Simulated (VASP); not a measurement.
Data:

Cs is modelled in the cubic space group Im-3m (No. 229), the bcc (W type) structure, Pearson symbol cI2. Lattice parameters: a = 6.2232 Å, b = 6.2232 Å, c = 6.2232 Å, α = 90.00°, β = 90.00°, γ = 90.00°. Cs on 2a sees 8 Cs at 5.389 Å (cubic). (Neighbours: up to the widest gap in distance over summed covalent radii, below 1.35, at either atom.)
(The calculation used a cell of 1 atom; values per cell refer to that cell.)

Level of theory: revTPSS meta-GGA, VASP's PBE PAW potentials (set 64) (plane waves; VASP 6.6.1). Numerical set-up: 520 eV cut-off, 8×8×8 Γ-centred mesh, first-order Methfessel-Paxton smearing of 0.10 eV, potentials Cs_sv.

The all-band solver leaves the empty bands unoptimised.

Question: Give the energy at these volumes per atom, relative to the lowest: 111.84, 115.41, 118.98, 122.55, 126.12 Å³.

Answer: 3.7, 1.2, 0.0, 0.1, 1.3 meV/atom. A third-order Birch-Murnaghan fit gives B0 = 1.8 GPa and B0′ = 2.9.

Measured: bulk modulus 2.1 GPa at 0 K (computed value off by -15.2 %), as given by H. Levämäki et al., Physical Review B (2014), arXiv:1402.3671 [corrected for temperature and zero-point phonon effects]; a 6.039 Å at 0 K (computed value off by +3.0 %), as given by Gábor I. Csonka et al., Physical Review B (2009), arXiv:0903.4037 [low-temperature or extrapolated to 0 K; zero-point anharmonic expansion removed].

The compound is Cs in the bcc structure. The lattice parameters given above are those at the fit's equilibrium volume.
